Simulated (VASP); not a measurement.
# Na4SeS (P4/mmm) in VASP: density of states with PBEsol

Aim: the density of states of Na4SeS with PBEsol.

Everything below comes from runs of VASP 6.6.1. Logs are shortened: lines on timing, memory, paths and dates and some standing lists are left out, and cuts for length are marked.

**1. Starting point**

The structure is tetragonal, space group P4/mmm (No. 123). Conventional cell: a = 4.692 Å, b = 4.692 Å, c = 6.647 Å, α = 90.00°, β = 90.00°, γ = 90.00°. Around Na (site symmetry 2mm) lie 2 S at 2.85 Å and 2 Se at 2.90 Å and 1 Na at 3.23 Å. Around Se (site symmetry 4/mmm) lie 8 Na at 2.90 Å. S (site symmetry 4/mmm) is surrounded by 8 Na at 2.85 Å.

The cell comes from a database or a generator and needn't be the stable form of this composition.

**2. Density of states, PBEsol**

The input, POSCAR:

```
Na4SeS
1.0
    4.6921105316      0.0000000000      0.0000000000
    0.0000000000      4.6921105316      0.0000000000
    0.0000000000      0.0000000000      6.6465129790
Na Se S
4 1 1
Direct
    0.5000000000      0.0000000000      0.7573076674
    0.0000000000      0.5000000000      0.2426923326
    0.5000000000      0.0000000000      0.2426923326
    0.0000000000      0.5000000000      0.7573076674
    0.5000000000      0.5000000000      0.5000000000
    0.0000000000      0.0000000000      0.0000000000
```

The input, INCAR.step1:

```
  PREC = Accurate
  ENCUT = 520
  EDIFF = 1E-6
  ISMEAR = 0
  SIGMA = 0.01
  LREAL = F
  LASPH = T
  NELM = 60
  ALGO = Normal
  ISIF = 2
  LWAVE = F
  LCHARG = T
  GGA = PS
  NBANDS = 29
```

The input, KPOINTS.step1:

```
Automatic mesh
0
Gamma
  5 5 4
```

The input, INCAR.step2:

```
  PREC = Accurate
  ENCUT = 520
  EDIFF = 1E-6
  ISMEAR = -5
  SIGMA = 0.01
  LREAL = F
  LASPH = T
  NELM = 60
  ALGO = Normal
  ISIF = 2
  LWAVE = F
  LCHARG = F
  GGA = PS
  LORBIT = 10
  NBANDS = 29
  NEDOS = 1001
  ICHARG = 11
```

The input, KPOINTS.step2:

```
Automatic mesh
0
Gamma
  8 8 6
```

Potentials or basis: VASP PAW PBE potentials, release 64 (Na_pv, Se, S).

Command:

```sh
> cat potpaw_PBE.64/Na_pv/POTCAR potpaw_PBE.64/Se/POTCAR potpaw_PBE.64/S/POTCAR > POTCAR
> cp INCAR.step1 INCAR
> cp KPOINTS.step1 KPOINTS
> mpirun -np 1 vasp_std > vasp.out
> cp INCAR.step2 INCAR
> cp KPOINTS.step2 KPOINTS
> mpirun -np 1 vasp_std > vasp.out
```

OUTCAR:

```text
PREC = Accurate
   ENCUT = 520
   EDIFF = 1E-6
   ISMEAR = -5
   LREAL = F
   LASPH = T
   NELM = 60
   ISIF = 2
   GGA = PS
   LORBIT = 10
   ICHARG = 11

 ion  position               nearest neighbor table
   1  0.500  0.000  0.757-
   2  0.000  0.500  0.243-
   3  0.500  0.000  0.243-
   4  0.000  0.500  0.757-
   5  0.500  0.500  0.500-
   6  0.000  0.000  0.000-

  LATTYP: Found a simple tetragonal cell.
 ALAT       =     4.6921105316
 C/A-ratio  =     1.4165294987

  Lattice vectors:

 A1 = (   4.6921105316,   0.0000000000,   0.0000000000)
 A2 = (   0.0000000000,   4.6921105316,   0.0000000000)
 A3 = (   0.0000000000,   0.0000000000,   6.6465129790)

Analysis of symmetry for initial positions (statically):
=====================================================================
 Subroutine PRICEL returns:
 Original cell was already a primitive cell.

 Routine SETGRP: Setting up the symmetry group for a
 simple tetragonal supercell.

 Subroutine GETGRP returns: Found 16 space group operations
 (whereof 16 operations were pure point group operations)
 out of a pool of 16 trial point group operations.

The static configuration has the point symmetry D_4h.

Analysis of symmetry for dynamics (positions and initial velocities):
=====================================================================
 Subroutine PRICEL returns:
 Original cell was already a primitive cell.

 Routine SETGRP: Setting up the symmetry group for a
 simple tetragonal supercell.

 Subroutine GETGRP returns: Found 16 space group operations
 (whereof 16 operations were pure point group operations)
 out of a pool of 16 trial point group operations.

The dynamic configuration has the point symmetry D_4h.

 Subroutine INISYM returns: Found 16 space group operations
 (whereof 16 operations are pure point group operations),
 and found     1 'primitive' translations

----------------------------------------------------------------------------------------

                                     Primitive cell

  volume of cell :     146.3290

  direct lattice vectors                    reciprocal lattice vectors
     4.692110532  0.000000000  0.000000000     0.213123709  0.000000000  0.000000000
     0.000000000  4.692110532  0.000000000     0.000000000  0.213123709  0.000000000
     0.000000000  0.000000000  6.646512979     0.000000000  0.000000000  0.150454833

  length of vectors
     4.692110532  4.692110532  6.646512979     0.213123709  0.213123709  0.150454833

  position of ions in fractional coordinates (direct lattice)
     0.500000000  0.000000000  0.757307667
     0.000000000  0.500000000  0.242692333
     0.500000000  0.000000000  0.242692333
     0.000000000  0.500000000  0.757307667
     0.500000000  0.500000000  0.500000000
     0.000000000  0.000000000  0.000000000

  ion indices of the primitive-cell ions
   primitive index   ion index
                 1           1
                 2           2
                 3           3
                 4           4
                 5           5
                 6           6

----------------------------------------------------------------------------------------

 KPOINTS: Automatic mesh

Automatic generation of k-mesh.
 Grid dimensions read from file:
 generate k-points for:    8    8    6

 Generating k-lattice:

  Cartesian coordinates                     Fractional coordinates (reciprocal lattice)
     0.026640464  0.000000000  0.000000000     0.125000000  0.000000000  0.000000000
     0.000000000  0.026640464  0.000000000     0.000000000  0.125000000  0.000000000
     0.000000000  0.000000000  0.025075805     0.000000000  0.000000000  0.166666667

  Length of vectors
     0.026640464  0.026640464  0.025075805

  Shift w.r.t. Gamma in fractional coordinates (k-lattice)
     0.000000000  0.000000000  0.000000000

 TETIRR: Found    576 inequivalent tetrahedra from     2304

 Subroutine IBZKPT returns following result:
 ===========================================

 Found     60 irreducible k-points:

 Following reciprocal coordinates:
            Coordinates               Weight
  0.000000  0.000000  0.000000      1.000000
  0.125000  0.000000  0.000000      4.000000
  0.250000  0.000000  0.000000      4.000000
  0.375000  0.000000  0.000000      4.000000
  0.500000  0.000000  0.000000      2.000000
  0.125000  0.125000  0.000000      4.000000
[... 16 lines left out ...]
  0.375000  0.125000  0.166667     16.000000
  0.500000  0.125000  0.166667      8.000000
 [... further k-points ...]
   k-points           NKPTS =     60   k-points in BZ     NKDIM =     60   number of bands    NBANDS=     29
   number of dos      NEDOS =   1001   number of ions     NIONS =      6
   total plane-waves  NPLWV =  64800
   dimension x,y,z NGX =    36 NGY =   36 NGZ =   50
   dimension x,y,z NGXF=    72 NGYF=   72 NGZF=  100
   ions per type =               4   1   1
   NGX,Y,Z   is equivalent  to a cutoff of  12.76, 12.76, 12.51 a.u.
   NGXF,Y,Z  is equivalent  to a cutoff of  25.51, 25.51, 25.01 a.u.
 SYSTEM =  unknown system
   PREC   = accura    normal or accurate (medium, high low for compatibility)
   ISTART =      0    job   : 0-new  1-cont  2-samecut
   ICHARG =     11    charge: 1-file 2-atom 10-const
   ISPIN  =      1    spin polarized calculation?
   LNONCOLLINEAR =      F non collinear calculations
   LSORBIT =      F    spin-orbit coupling
   LASPH  =      T    aspherical Exc in radial PAW
   ENCUT  =  520.0 eV  38.22 Ry    6.18 a.u.   8.72  8.72 12.36*2*pi/ulx,y,z
   NELM   =     60;   NELMIN=  2; NELMDL=  0     # of ELM steps
   EDIFF  = 0.1E-05   stopping-criterion for ELM
   LREAL  =      F    real-space projection
   EDIFFG = 0.1E-04   stopping-criterion for IOM
   NSW    =      0    number of steps for IOM
   IBRION =     -1    ionic relax: 0-MD 1-quasi-New 2-CG
   NFREE  =      0    steps in history (QN), initial steepest desc. (CG)
   ISIF   =      2    stress and relaxation
   ISYM   =      2    0-nonsym 1-usesym 2-fastsym
   POTIM  = 0.5000    time-step for ionic-motion
   TEBEG  =    0.0;   TEEND  =   0.0 temperature during run
   PSTRESS=    0.0 pullay stress
   NELECT =      40.0000    total number of electrons
   NUPDOWN=      -1.0000    fix difference up-down
   EMIN   =  10.00;   EMAX   =-10.00  energy-range for DOS
   EFERMI =   0.00;   METHOD = LEGACY
   ISMEAR =    -5;   SIGMA  =   0.01  broadening in eV -4-tet -1-fermi 0-gaus
   EFERMI_NEDOS =   21; number of points for ismear=-14 and -15
   IALGO  =     38    algorithm
   IMIX   =      4    mixing-type and parameters
     AMIX     =   0.40;   BMIX     =  1.00
     AMIX_MAG =   1.60;   BMIX_MAG =  1.00
  volume/ion in A,a.u.               =      24.39       164.58
  Fermi-wavevector in a.u.,A,eV,Ry     =   1.062473  2.007784 15.358932  1.128850
  Thomas-Fermi vector in A             =   2.197925
   LORBIT       =     10    0 simple, 1 ext, 2 COOP (PROOUT), +10 PAW based schemes
   GGA     = PS    functional components
   LHFCALC =     F    Hartree Fock is set to
   AEXX    =    0.0000 exact exchange contribution
   IVDW    =     0    specifies the selected vdW correction
   LEPSILON=     F    determine dielectric tensor
   LRPA    =     F    only Hartree local field effects (RPA)
 non-spin polarized calculation
 Fermi weights with tetrahedron method with Bloechl corrections
  energy-cutoff  :      520.00
  volume of cell :      146.33
 maximum number of plane-waves:      3976
 NGX is ok and might be reduce to    36

 number of electron      40.0000054 magnetization

 Free energy of the ion-electron system (eV)
  ---------------------------------------------------
  ext. energy  EPLUGINS =         0.00000000
  ---------------------------------------------------
  free energy    TOTEN  =       -20.12745925 eV

  energy without entropy =      -20.12745925  energy(sigma->0) =      -20.12745925

 E-fermi :   0.0643     XC(G=0):  -7.9200

 val. band max:        0.0624789827   @ k =   0.0000   0.0000   0.0000
 cond. band min:       2.2144391274   @ k =   0.0000   0.0000   0.0000
 fundamental gap:      2.1519601447
 Fermi energy:         0.0643239156

 k-point     1 :       0.0000    0.0000    0.0000
  band No.  band energies     occupation
      1     -22.1911      2.00000
      2     -22.1776      2.00000
      3     -22.1776      2.00000
      4     -22.1674      2.00000
      5     -22.1674      2.00000
      6     -22.1674      2.00000
[... 21 lines left out ...]
     28       9.0961      0.00000
     29       9.1073      0.00000

 k-point     2 :       0.1250    0.0000    0.0000
  band No.  band energies     occupation
      1     -22.1902      2.00000
      2     -22.1759      2.00000
      3     -22.1755      2.00000
      4     -22.1682      2.00000
      5     -22.1658      2.00000
      6     -22.1654      2.00000
[... 21 lines left out ...]
     28       8.5660      0.00000
     29       8.9102      0.00000

 k-point     3 :       0.2500    0.0000    0.0000
  band No.  band energies     occupation
      1     -22.1875      2.00000
      2     -22.1711      2.00000
      3     -22.1705      2.00000
      4     -22.1694      2.00000
      5     -22.1611      2.00000
      6     -22.1598      2.00000
[... 21 lines left out ...]
     28       7.8949      0.00000
     29       8.3648      0.00000

 k-point     4 :       0.3750    0.0000    0.0000
  band No.  band energies     occupation
      1     -22.1834      2.00000
      2     -22.1741      2.00000
      3     -22.1641      2.00000
      4     -22.1610      2.00000
      5     -22.1543      2.00000
      6     -22.1521      2.00000
[... 597 lines left out ...]
     28       7.9622      0.00000
     29       8.2432      0.00000

 k-point    23 :       0.3750    0.1250    0.1667
  band No.  band energies     occupation
      1     -22.1794      2.00000
      2     -22.1745      2.00000
      3     -22.1703      2.00000
      4     -22.1660      2.00000
      5     -22.1491      2.00000
      6     -22.1477      2.00000
[... 21 lines left out ...]
     28       7.7221      0.00000
     29       8.6970      0.00000

 k-point    24 :       0.5000    0.1250    0.1667
  band No.  band energies     occupation
      1     -22.1751      2.00000
      2     -22.1744      2.00000
      3     -22.1712      2.00000
      4     -22.1628      2.00000
      5     -22.1554      2.00000
      6     -22.1456      2.00000
[... 21 lines left out ...]
     28       7.6489      0.00000
     29       9.1099      0.00000

 [... further k-points ...]
[... 5 lines left out ...]
  --------------------------------------------------------------------------------------
  -------------------------------------------------------------------------------------
  Total        0.0277446      0.0277446      0.0453693      0.0000000      0.0000000      0.0000000
  in kB        0.3037795      0.3037795      0.4967555      0.0000000      0.0000000      0.0000000
  external PRESSURE =       0.3681048 kB  Pullay stress =       0.0000000 kB

 VOLUME and BASIS-vectors are now :
 -----------------------------------------------------------------------------
  energy-cutoff  :      520.00
  volume of cell :      146.33
      direct lattice vectors                 reciprocal lattice vectors
     4.692110532  0.000000000  0.000000000     0.213123709  0.000000000  0.000000000
     0.000000000  4.692110532  0.000000000     0.000000000  0.213123709  0.000000000
     0.000000000  0.000000000  6.646512979     0.000000000  0.000000000  0.150454833

 POSITION                                       TOTAL-FORCE (eV/Angst)
 -----------------------------------------------------------------------------------
      2.34606      0.00000      5.03346        -0.000000      0.000000     -0.004275
      0.00000      2.34606      1.61306         0.000000     -0.000000      0.004275
      2.34606      0.00000      1.61306         0.000000      0.000000      0.004275
      0.00000      2.34606      5.03346         0.000000     -0.000000     -0.004275
      2.34606      2.34606      3.32326         0.000000      0.000000      0.000000
      0.00000      0.00000      0.00000         0.000000      0.000000      0.000000
 -----------------------------------------------------------------------------------
    total drift:                                0.000000     -0.000000      0.000000

  FREE ENERGIE OF THE ION-ELECTRON SYSTEM (eV)
  ---------------------------------------------------
  free  energy   TOTEN  =       -20.1274592537 eV

  energy  without entropy=      -20.1274592537  energy(sigma->0) =      -20.12745925

 total charge

# of ion       s       p       d       tot
------------------------------------------
    1        0.067   5.989   0.000   6.057
    2        0.067   5.989   0.000   6.057
    3        0.067   5.989   0.000   6.057
    4        0.067   5.989   0.000   6.057
    5        1.429   2.451   0.001   3.882
    6        1.307   2.403   0.000   3.710
--------------------------------------------------
tot          3.005  28.812   0.001  31.819
```

Wall time 3.1 min (1 thread of AMD EPYC 9R45 (Zen 5), shared host); peak memory 0.33 GiB.

Results:

```yaml
Valence_electrons_inside_the_program's_atomic_spheres: Na 6.06; Se 3.88; S 3.71
```

States per cell in windows of 0.5 eV (zero at the valence-band top; states under -8 eV left out):
```tsv
from (eV)	total	Se5_p	S6_p	Na1_s	Na2_s	Na3_s	Na4_s
-8.0	0.00	0.00	0.00	0.00	0.00	0.00	0.00
-7.5	0.00	0.00	0.00	0.00	0.00	0.00	0.00
-7.0	0.00	0.00	0.00	0.00	0.00	0.00	0.00
-6.5	0.00	0.00	0.00	0.00	0.00	0.00	0.00
-6.0	0.00	0.00	0.00	0.00	0.00	0.00	0.00
-5.5	0.00	0.00	0.00	0.00	0.00	0.00	0.00
-5.0	0.00	0.00	0.00	0.00	0.00	0.00	0.00
-4.5	0.00	0.00	0.00	0.00	0.00	0.00	0.00
-4.0	0.00	0.00	0.00	0.00	0.00	0.00	0.00
-3.5	0.00	0.00	0.00	0.00	0.00	0.00	0.00
-3.0	0.00	0.00	0.00	0.00	0.00	0.00	0.00
-2.5	0.00	0.00	0.00	0.00	0.00	0.00	0.00
-2.0	0.79	0.11	0.14	0.01	0.01	0.01	0.01
-1.5	3.09	0.49	0.56	0.04	0.04	0.04	0.04
-1.0	3.15	0.54	0.73	0.01	0.01	0.01	0.01
-0.5	5.03	1.32	0.98	0.00	0.00	0.00	0.00
0.0	0.00	0.00	0.00	0.00	0.00	0.00	0.00
0.5	0.00	0.00	0.00	0.00	0.00	0.00	0.00
1.0	0.00	0.00	0.00	0.00	0.00	0.00	0.00
1.5	0.00	0.00	0.00	0.00	0.00	0.00	0.00
2.0	0.01	0.00	0.00	0.00	0.00	0.00	0.00
2.5	0.08	0.00	0.00	0.00	0.00	0.00	0.00
3.0	0.18	0.01	0.01	0.00	0.00	0.00	0.00
3.5	0.67	0.02	0.03	0.01	0.01	0.01	0.01
4.0	1.42	0.05	0.06	0.02	0.02	0.02	0.02
4.5	1.54	0.07	0.05	0.02	0.02	0.02	0.02
5.0	0.21	0.01	0.01	0.00	0.00	0.00	0.00
5.5	1.78	0.05	0.08	0.05	0.05	0.05	0.05
6.0	1.59	0.06	0.04	0.05	0.05	0.05	0.05
6.5	2.44	0.07	0.11	0.06	0.06	0.06	0.06
7.0	3.14	0.15	0.10	0.05	0.05	0.05	0.05
7.5	2.21	0.09	0.09	0.02	0.02	0.02	0.02
```

Caveat: the PAW data sets were made with another functional, which shifts forces and pressure a little.
